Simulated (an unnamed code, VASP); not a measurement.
**HfS2 in two plane-wave programs**

Aim: how closely do two programs agree when they are given the same cell, functional and k mesh? The cell is taken from a series of VASP runs on this material, whose earlier steps may have relaxed, scaled or displaced it; both programs get it as it stands.

Method: plane waves, with VASP 6.6.1 beside it; relaxation of cell and atoms at PBE, in the unnamed code.

## Step 1: The starting structure

Symmetry: P-3m1, No. 164, trigonal system. Conventional cell: a = 3.647 Å, b = 3.647 Å, c = 6.614 Å, α = 90.00°, β = 90.00°, γ = 120.00°. Nearest to Hf lie 6 S at 2.55 Å. Nearest to S lie 3 Hf at 2.55 Å. Farther neighbours and most contacts between anions are not listed.

As a file:

```xyz
3
Lattice="3.6468 0.0000 0.0000 -1.8234 3.1582 0.0000 0.0000 0.0000 6.6140" Properties=species:S:1:pos:R:3 pbc="T T T"
Hf    0.0000    0.0000    0.0000
S     1.8234    1.0527    5.1712
S     0.0000    2.1055    1.4428
```

## Step 2: VASP: relaxation of cell and atoms, PBE

The relaxed volume is the usual yardstick between codes: its relative difference is about their pressure difference at one cell divided by the bulk modulus.

Lines of VASP's logs that name or quote its potential files are left out.

The input, INCAR:

```
SYSTEM = HfS2
PREC = Accurate
ENCUT = 400
EDIFF = 1E-06
NELM = 100
ISMEAR = 0
SIGMA = 0.05
LREAL = .FALSE.
ALGO = Normal
GGA = PE
NBANDS = 17
LORBIT = 11
LWAVE = .FALSE.
LCHARG = .FALSE.
KPAR = 2
IBRION = 2
NSW = 60
ISIF = 3
EDIFFG = -0.01
```

The input, POSCAR:

```
HfS2
1.0
    3.6468124521      0.0000000000      0.0000000000
   -1.8234062261      3.1582322264      0.0000000000
    0.0000000000      0.0000000000      6.6140499468
Hf S
1 2
Direct
    0.0000000000      0.0000000000      0.0000000000
    0.6666666700      0.3333333300      0.7818515312
    0.3333333300      0.6666666700      0.2181484688
```

The input, KPOINTS:

```
Automatic mesh
0
Gamma
6 6 3
0 0 0
```

Potentials, in the order of the species: Hf_pv and S (PBE family, release 64).

On the command line:

```console
$ mpirun -np 2 vasp_std
```

Numbers of over 12 decimals in the logs are rounded to 6 here.

Log:

```text
[banner, memory and clock lines left out]
running    2 mpi-ranks, on    1 nodes
 distrk:  each k-point on    1 cores,    2 groups
 distr:  one band on    1 cores,    1 groups

 POSCAR found type information on POSCAR HfS
 POSCAR found :  2 types and       3 ions
 LDA part: xc-table for (Slater+PW92), standard interpolation
 POSCAR, INCAR and KPOINTS ok, starting setup
 FFT: planning ... GRIDC
 FFT: planning ... GRID_SOFT
 FFT: planning ... GRID
 WAVECAR not read
 entering main loop
       N       E                     dE             d eps       ncg     rms          rms(c)
DAV:   1     0.826732985917E+02    0.82673E+02   -0.94916E+03   594   0.915E+02
DAV:   2    -0.196411390623E+02   -0.10231E+03   -0.99254E+02   785   0.217E+02
DAV:   3    -0.247280703517E+02   -0.50869E+01   -0.50737E+01   759   0.437E+01
DAV:   4    -0.247999523813E+02   -0.71882E-01   -0.71817E-01   859   0.601E+00
DAV:   5    -0.248016442543E+02   -0.16919E-02   -0.16912E-02   800   0.840E-01    0.483E+01
DAV:   6    -0.230188212039E+02    0.17828E+01   -0.48854E+00   680   0.107E+01    0.363E+01
DAV:   7    -0.229855810319E+02    0.33240E-01   -0.17775E+00   745   0.766E+00    0.345E+00
DAV:   8    -0.229195161968E+02    0.66065E-01   -0.30895E-01   664   0.312E+00    0.179E+00
DAV:   9    -0.229167937566E+02    0.27224E-02   -0.28315E-02   803   0.103E+00    0.808E-01
DAV:  10    -0.229169498003E+02   -0.15604E-03   -0.32946E-03   725   0.301E-01    0.320E-01
DAV:  11    -0.229170330910E+02   -0.83291E-04   -0.14017E-04   777   0.831E-02    0.148E-01
DAV:  12    -0.229170418735E+02   -0.87825E-05   -0.35095E-05   712   0.332E-02    0.350E-02
DAV:  13    -0.229170465448E+02   -0.46713E-05   -0.10263E-05   669   0.183E-02    0.133E-02
DAV:  14    -0.229170470457E+02   -0.50086E-06   -0.10617E-06   640   0.690E-03
   1 F= -.22917047E+02 E0= -.22917047E+02  d E =-.229170E+02
 curvature:   0.00 expect dE= 0.000E+00 dE for cont linesearch  0.000E+00
 trial: gam= 0.00000 g(F)=  0.118E-04 g(S)=  0.643E-06 ort = 0.000E+00 (trialstep = 0.100E+01)
 search vector abs. value=  0.125E-04
 bond charge predicted
       N       E                     dE             d eps       ncg     rms          rms(c)
DAV:   1    -0.229170549605E+02   -0.84157E-05   -0.59523E-04   611   0.125E-01    0.191E-02
DAV:   2    -0.229170570425E+02   -0.20820E-05   -0.30014E-05   795   0.300E-02    0.174E-02
DAV:   3    -0.229170568967E+02    0.14585E-06   -0.35549E-07   359   0.437E-03
   2 F= -.22917057E+02 E0= -.22917057E+02  d E =-.985103E-05
 trial-energy change:   -0.000010  1 .order   -0.000010   -0.000012   -0.000007
 step:   2.2732(harm=  2.2732)  dis= 0.00121  next Energy=   -22.917061 (dE=-0.142E-04)
 reached required accuracy - stopping structural energy minimisation
```

Hardware: 2 MPI ranks of AMD EPYC 7R43 (Zen 3), shared host.

Parts of OUTCAR (step 2):

```text
ion  position               nearest neighbor table
   1  0.000  0.000  0.000-   2 2.55   3 2.55   2 2.55   3 2.55   2 2.55   3 2.55
   2  0.667  0.333  0.782-   1 2.55   1 2.55   1 2.55
   3  0.333  0.667  0.218-   1 2.55   1 2.55   1 2.55

  LATTYP: Found a hexagonal cell.
 ALAT       =     3.6468124521
 C/A-ratio  =     1.8136523426

 Subroutine GETGRP returns: Found 12 space group operations
 (whereof 12 operations were pure point group operations)

The static configuration has the point symmetry D_3d.

 Found     17 irreducible k-points:

   k-points           NKPTS =     17   k-points in BZ     NKDIM =     17   number of bands    NBANDS=     17

   dimension x,y,z NGX =    24 NGY =   24 NGZ =   48
   dimension x,y,z NGXF=    48 NGYF=   48 NGZF=   96

   ENCUT  =  400.0 eV  29.40 Ry    5.42 a.u.   5.95  5.95 10.79*2*pi/ulx,y,z

   NELECT =      22.0000    total number of electrons

 k-points in reciprocal lattice and weights: Automatic mesh
   0.00000000  0.00000000  0.00000000       0.009
   0.16666667  0.00000000  0.00000000       0.056
   0.33333333 -0.00000000  0.00000000       0.056
   0.50000000  0.00000000  0.00000000       0.028
   0.16666667  0.16666667  0.00000000       0.056
   0.33333333  0.16666667  0.00000000       0.111
   0.33333333  0.33333333  0.00000000       0.019
   0.00000000  0.00000000  0.33333333       0.019
   0.16666667  0.00000000  0.33333333       0.056
[...]
-0.16666667  0.50000000  0.33333333       0.111
   0.33333333  0.33333333  0.33333333       0.037

 average (electrostatic) potential at core
       1 -40.4804       2 -88.3122       3 -88.3122

 E-fermi :   2.3377

 k-point     1 :       0.0000    0.0000    0.0000
  band No.  band energies     occupation
    ...
      7      -0.5988      2.00000
      8      -0.5988      2.00000
      9       1.6337      2.00000
     10       2.0105      2.00000
     11       2.0105      2.00000
     12       4.0859      0.00000
     13       4.0859      0.00000
     14       4.7227      0.00000
     15       7.3367      0.00000
     16       7.6875      0.00000
    ...

 k-point     2 :       0.1667    0.0000    0.0000
  band No.  band energies     occupation
    ...
      7      -0.9912      2.00000
      8      -0.4521      2.00000
      9       0.5020      2.00000
     10       1.4358      2.00000
     11       1.8285      2.00000
     12       3.9803      0.00000
     13       4.8366      0.00000
     14       5.1933      0.00000
     15       7.0971      0.00000
     16       7.6224      0.00000
    ...

 k-point     3 :       0.3333   -0.0000    0.0000
  band No.  band energies     occupation
    ...
      7      -1.0614      2.00000
      8      -0.6455      2.00000
      9      -0.3075      2.00000
     10       0.9541      2.00000
     11       1.1729      2.00000
     12       3.5369      0.00000
     13       5.7151      0.00000
     14       5.9521      0.00000
     15       7.8973      0.00000
     16       8.0003      0.00000
    ...

  Total        0.0153183      0.0153183      0.0178275     -0.0000000      0.0000000     -0.0000000
  in kB        0.3221508      0.3221508      0.3749222     -0.0000000      0.0000000     -0.0000000
  external PRESSURE =       0.3397413 kB  Pullay stress =       0.0000000 kB

  energy-cutoff  :      400.00
  volume of cell :       76.18
      direct lattice vectors                 reciprocal lattice vectors
     3.647046936 -0.000000000  0.000000000     0.274194442  0.158306235  0.000000000
    -1.823523468  3.158435295 -0.000000000     0.000000000  0.316612470  0.000000000
    -0.000000000  0.000000000  6.613749116    -0.000000000 -0.000000000  0.151200171

 POSITION                                       TOTAL-FORCE (eV/Angst)
 -----------------------------------------------------------------------------------
      3.64705     -0.00000      0.00000        -0.000000      0.000000      0.000000
      1.82352      1.05281      5.17150        -0.000000      0.000000      0.005451
     -0.00000      2.10562      1.44225         0.000000     -0.000000     -0.005451
 -----------------------------------------------------------------------------------
    total drift:                                0.000000     -0.000000     -0.000000

  FREE ENERGIE OF THE ION-ELECTRON SYSTEM (eV)
  ---------------------------------------------------
  free  energy   TOTEN  =       -22.9170568967 eV

  energy  without entropy=      -22.9170568967  energy(sigma->0) =      -22.91705690

 reached required accuracy - stopping structural energy minimisation

 total charge
# of ion       s       p       d       tot
------------------------------------------
    1        0.309   6.516   1.415   8.240
    2        1.340   2.428   0.000   3.768
    3        1.340   2.428   0.000   3.768
--------------------------------------------------
tot          2.990  11.372   1.415  15.776

[... 3 further parts left out ...]
```

The bonds form layers, held to each other by dispersion, which PBE lacks, so the spacing between them is unreliable.

## Step 3: unnamed code: relaxation of cell and atoms, PBE

The unnamed code runs on its default PAW (the set named soft_2) files.

The same cell, functional, mesh and smearing now go to the unnamed code, which takes its cutoff from its data sets.

The input, input.yaml:

```yaml
crystal:
  lattice:
    - [3.6468124521, 0.0, 0.0]
    - [-1.8234062261, 3.1582322264, 0.0]
    - [0.0, 0.0, 6.6140499468]
  atoms:
    - { symbol: Hf, position: [0.0, 0.0, 0.0] }
    - { symbol: S, position: [0.66666667, 0.33333333, 0.7818515312] }
    - { symbol: S, position: [0.33333333, 0.66666667, 0.2181484688] }
hamiltonian:
  xc: pbe
  pseudopotentials: { kind: paw }
kpoints:
  mp_grid: { grid: [6, 6, 3] }
scf:
  occupations: { method: gaussian, width: 0.05 }
relax:
  f_tol: 0.01
  max_steps: 60
  cell: { stress_tol: 0.05 }
output:
  forces: true
  stress: true
```

On the command line:

```console
$ dft run input.yaml --threads 4 --pin off --max-ram 9216MiB --backend cpu --events-out ev --progress --plain --runs-dir out
```

Log:

```text
Engine: dft, x86_64-unknown-linux-gnu
Pseudopotentials: kind: paw
Pseudopotential: Hf, paw, valence charge 26, recommended cutoff 420 eV (normal), Hf.paw
Pseudopotential: S, paw, valence charge 6, recommended cutoff 420 eV (normal), S.paw
Functional definition: PBE
  parameter kappa = 0.804
  parameter beta = 0.066725
  exchange = pbe_x(kappa = kappa, mu = beta*pi^2/3)
  correlation = pbe_c(beta = beta)
Crystal: 3 atoms, lattice volume = 76.177 Å³
Basis set: ecut = 420 eV, 1487 PW (Γ), exchange–correlation on 50×50×90 points (8 copies of the dense FFT grid, shifted against one another)
Bands: 23, of which v1, the nominal top of the filled ones, is band 19 counted from 1 (18 counted from 0)
Symmetry: 12 space group operations
Space group: P-3m1 (ITA 164), of the structure as read, at distance tolerance 4.2e-5 Å
k-points: 17 of 108
Non-local potential: Hf, projectors of the file, l = 0: 3, l = 1: 2, l = 2: 2, l = 3: 3
Non-local potential: S, projectors of the file, l = 0: 2, l = 1: 2, l = 2: 2
PAW form: soft (Blöchl's): semilocal exchange-correlation on the pseudo side does not see the compensation charge
PAW one-centre angular grid: Hf, 590 points (default); XC on 64 Gauss nodes
PAW one-centre angular grid: S, 110 points (default); XC on 64 Gauss nodes
Initial density: superposition of atomic densities (neutral atoms: chi_scale 0, normalization atom), corrected by the library's trained network
Initial wavefunctions: pseudopotential atomic-orbital guess
Functional: x = pbe(κ = 0.804, μ = 0.219515), c = pbe(β = 0.066725)
SCF iter   1: F=—  HF=-17530.201818 eV  |F-HF|=—  |Δ(HF+E_count)|=         —  Δρ=1.39e-3  dr2=2.19e-3  ethr=1.77e-3  ⟨swp⟩=5.9  Hψ=1676  notcnv=0
preconditioner: auto → Resta (q_TF=auto, 2.430 Å⁻¹)  ε∞=5.0  [insulator: Δε(μ)=1.266 eV  Ē_g=11.697 eV  σ=0.050 eV  W_gap=1.00  n_scr=22 (ndim 8)  ℏωp=23.3 eV  f_vac=0.192  D(μ)=0.00/eV (n_scr^D=0)  ε∞_Penn≈5.0]
SCF iter   2: F=—  HF=-17530.200916 eV  |F-HF|=—  |Δ(HF+E_count)|=   9.03e-4  Δρ=8.33e-4  dr2=4.31e-4  ethr=5.77e-6  ⟨swp⟩=2.2  Hψ=849  notcnv=0
SCF iter   3: F=—  HF=-17530.201178 eV  |F-HF|=—  |Δ(HF+E_count)|=   2.62e-4  Δρ=2.54e-4  dr2=1.23e-4  ethr=1.13e-6  ⟨swp⟩=3.0  Hψ=686  notcnv=0
SCF iter   4: F=—  HF=-17530.201212 eV  |F-HF|=—  |Δ(HF+E_count)|=   3.45e-5  Δρ=7.99e-5  dr2=9.85e-6  ethr=3.23e-7  ⟨swp⟩=2.0  Hψ=641  notcnv=0
SCF iter   5: F=—  HF=-17530.201253 eV  |F-HF|=—  |Δ(HF+E_count)|=   4.07e-5  Δρ=6.99e-5  dr2=5.81e-6  ethr=2.59e-8  ⟨swp⟩=2.0  Hψ=680  notcnv=0
SCF iter   6: F=—  HF=-17530.201261 eV  |F-HF|=—  |Δ(HF+E_count)|=   7.60e-6  Δρ=1.68e-5  dr2=4.22e-7  ethr=1.53e-8  ⟨swp⟩=2.6  Hψ=654  notcnv=0
SCF iter   7: F=-17530.201261 eV  HF=-17530.201261 eV  |F-HF|=9.44e-9  |Δ(HF+E_count)|=   2.08e-7  Δρ=7.20e-6  dr2=7.55e-8  ethr=2.63e-10  ⟨swp⟩=4.9  Hψ=1482  notcnv=0
SCF 1 converged in 7 iterations: F = -17530.201261 eV  dr2 = 7.55e-8
  greatest PAW one-centre occupation: 0.999 electrons in one spin orbital (limit 2), on the Hf atom at site 0 (counted from 0), in its partial waves of l = 0
relax step   1: F+E_penalty+E_count = -17530.20126084 eV  Δ(F+E_penalty+E_count) = +0.000e0 eV  max|allowed force component| = 5.591e-2 eV/Å  Δτ_max = 0.0000 Å  P = +0.522 GPa  Ω = 76.177 Å³  (7 SCF iters, dr2 threshold 1.00e-7 eV, accepted)
[... from here on, the SCF cycles and remarks between the steps are left out ...]
relax step   2: F+E_penalty+E_count = -17530.20172561 eV  Δ(F+E_penalty+E_count) = -4.648e-4 eV  max|allowed force component| = 3.516e-2 eV/Å  Δτ_max = 0.0030 Å  P = -0.268 GPa  Ω = 77.020 Å³  energy of the carried Pulay correction = -1.041e-4 eV  (6 SCF iters, dr2 threshold 3.00e-7 eV, accepted)
relax step   3: F+E_penalty+E_count = -17530.20207931 eV  Δ(F+E_penalty+E_count) = -3.537e-4 eV  max|allowed force component| = 3.973e-3 eV/Å  Δτ_max = 0.0024 Å  P = +0.001 GPa  Ω = 76.911 Å³  energy of the carried Pulay correction = -9.057e-5 eV  (5 SCF iters, dr2 threshold 2.96e-7 eV, accepted)
relax step   4: F+E_penalty+E_count = -17530.20218228 eV  Δ(F+E_penalty+E_count) = -1.030e-4 eV  max|allowed force component| = 3.956e-3 eV/Å  Δτ_max = 0.0045 Å  P = +0.061 GPa  Ω = 77.097 Å³  energy of the carried Pulay correction = -1.135e-4 eV  (6 SCF iters, dr2 threshold 1.14e-8 eV, accepted)
relax step   5: F+E_penalty+E_count = -17530.20239141 eV  Δ(F+E_penalty+E_count) = -2.091e-4 eV  max|allowed force component| = 3.355e-3 eV/Å  Δτ_max = 0.0138 Å  P = +0.005 GPa  Ω = 77.895 Å³  energy of the carried Pulay correction = -2.108e-4 eV  (7 SCF iters, dr2 threshold 2.68e-8 eV, accepted)
relax step   6: F+E_penalty+E_count = -17530.20243086 eV  Δ(F+E_penalty+E_count) = -3.945e-5 eV  max|allowed force component| = 8.076e-3 eV/Å  Δτ_max = 0.0199 Å  P = +0.026 GPa  Ω = 78.964 Å³  energy of the carried Pulay correction = -3.396e-4 eV  (9 SCF iters, accepted)
relax step   7: F+E_penalty+E_count = -17530.20241629 eV  Δ(F+E_penalty+E_count) = +1.457e-5 eV  max|allowed force component| = 2.512e-3 eV/Å  Δτ_max = 0.0034 Å  P = -0.000 GPa  Ω = 79.194 Å³  energy of the carried Pulay correction = -3.672e-4 eV  (7 SCF iters, dr2 threshold 7.74e-9 eV, accepted)
relax step   8: F+E_penalty+E_count = -17530.20281664 eV  Δ(F+E_penalty+E_count) = -4.003e-4 eV  max|allowed force component| = 2.700e-3 eV/Å  Δτ_max = 0.0000 Å  P = +0.001 GPa  Ω = 79.194 Å³  stress off target by 9.60e-3 GPa  SCF on the basis re-selected at this cell (its energy is not comparable with the rows above)  (6 SCF iters)
basis re-selected at this cell: Δ(F+E_penalty+E_count) = -4.003e-4 eV, ΔP = +0.002 GPa vs the last step (what re-selecting the basis moved, of the pressure what is left beyond the Pulay correction that the steps carried, after the strain that the cell walked since its last selection, with what the two solves' SCF thresholds leave and, on support functions, any second-order correction that the steps lacked; it is no measure of the basis error at this ecutwfc). The dense FFT grid was sized anew with the basis: this SCF ran on 25×25×48 points, the steps before it on 25×25×45, so part of this shift can come from that change (see relax.cell in the input reference). [rest of the remark cut]
SCF converged after 6 iterations
Free energy (F): -17530.202817 eV
Harris-Foulkes:  -17530.202817 eV  (|F-HF|=0.00e0)
Internal energy: -17530.202817 eV  (E = F + TS)
E sigma→0 (E₀):  -17530.202817 eV
Fermi energy:    7.203889 eV
--- Per-component energies (eV) ---
  E_band       = -299.103904
  E_kinetic    = 632.993262
  E_local      = -9577.668420  (includes V_loc(G=0)·N_el)
  E_nonlocal   = -1187.025772
  E_hartree    = 4428.486364
  E_xc         = -493.561583
  E_vxc        = -440.038178  (∫ρ·V_xc dr)
  E_paw        = -8127.172544  (= ΣΔE_a)
  E_vpaw       = 1415.662654  (= ΣTr[D̂ρ^β])
  E_aug_tail   = 0.000002  (compensation charges beyond the density's cutoff)
  E_ewald      = -3206.254125
  E_smearing   = -0.000000  (= −TS)
  E_closure    = 0.000000  (closes the sum)
  Σ components = -17530.202817   (vs F -17530.202817, Δ=0.00e0)
--- Forces (eV/Å), atoms counted from 1 ---
  atom   1  Hf     0.00000000     0.00000000     0.00000000
  atom   2  S     -0.00000000     0.00000000     0.00270017
  atom   3  S      0.00000000    -0.00000000    -0.00270017
  max |Σ_I F_I| component: 2.59e-31 eV/Å
--- Stress (GPa, compression-positive) ---
        0.006791       0.000000      -0.000000
        0.000000       0.006791       0.000000
       -0.000000       0.000000      -0.009604
  P = ⅓ Tr σ = 0.0013 GPa (0.013 kbar)
--- Relaxed structure (7 steps of the walk, 7 accepted, 1 SCFs on fresh bases) ---
  F+E_penalty+E_count = -17530.20281664 eV   max|allowed force component| = 2.700e-3 eV/Å   (the final SCF, on the basis selected at the relaxed cell)
  cell:  # Å, volume = 79.1943 Å³
    - [3.655125, 2.8933274047492462e-11, 0]
    - [-1.827563, 3.165431, 0]
    - [0, 0, 6.844771]
  atoms:
    - { symbol: Hf, position: [0, 0, 0] }
    - { symbol: S, position: [0.666667, 0.333333, 0.788960] }
    - { symbol: S, position: [0.333333, 0.666667, 0.211040] }
```

It took 4.9 s on 4 threads of Intel Xeon Platinum 8488C (Sapphire Rapids), shared host; peak memory 0.45 GiB.

## Step 4: Differences

Known differences besides the potentials themselves: both relaxations stop at a tolerance, which leaves soft axes loose, and VASP keeps its plane-wave basis; the data sets hold 38 valence electrons in the unnamed code (default PAW (the set named soft_2) files) and 22 in VASP; the cutoff is 420 eV in the unnamed code and 400 eV in VASP; VASP leaves aspherical gradient terms in its spheres out (LASPH is not set), the unnamed code keeps them; the unnamed code adds a Pulay correction to the stress that steers its cell, VASP none. Total energies have different zeros and are not compared.

The two programs side by side:

```csv
quantity,unnamed code,VASP,difference
volume (Å³),79.19,76.18,+3.95 %
"edge a after relaxation, in the typed setting (Å)",3.655,3.647,+0.22 %
"edge c after relaxation, in the typed setting (Å)",6.845,6.614,+3.49 %
```

The walks stopped with 0.00 GPa left in the unnamed code and 0.03 GPa in VASP; each walk ends within a tolerance, so the volume difference is uncertain by about these residues over the bulk modulus, most in soft cells.

A further unnamed-code single point at VASP's end cell gives 0.54 GPa where VASP has 0.03 GPa.

## Step 5: Results

```json
{"difference in volume (relaxation of cell and atoms, PBE)": "4.0 %"}
```

What this shows: The difference in volume is 4.0 % (relaxation of cell and atoms, PBE), beyond the 1.2 % picked in this series as the mark of a large difference, as far as the stopping tolerances let one tell. A pressure difference of 0.51 GPa at VASP's end cell goes with 4.0 % of volume, which implies a bulk modulus near 14 GPa: the cell is soft, so a small pressure moves it far. How closely two codes agree says nothing of how well the functional describes the real material.

[Lines on the potential files, build, host, timing and source positions are cut from VASP's logs without a mark.]

[Logs are printed without paths, hosts, clocks, repeated set-up lines and the standing remarks that a program may print on its own settings, such as how far it seeks lower states.]

[Hosts, paths, dates, database ids (printed as entryN), source tags and the programs' standing remarks are cut or masked in the printed files.]
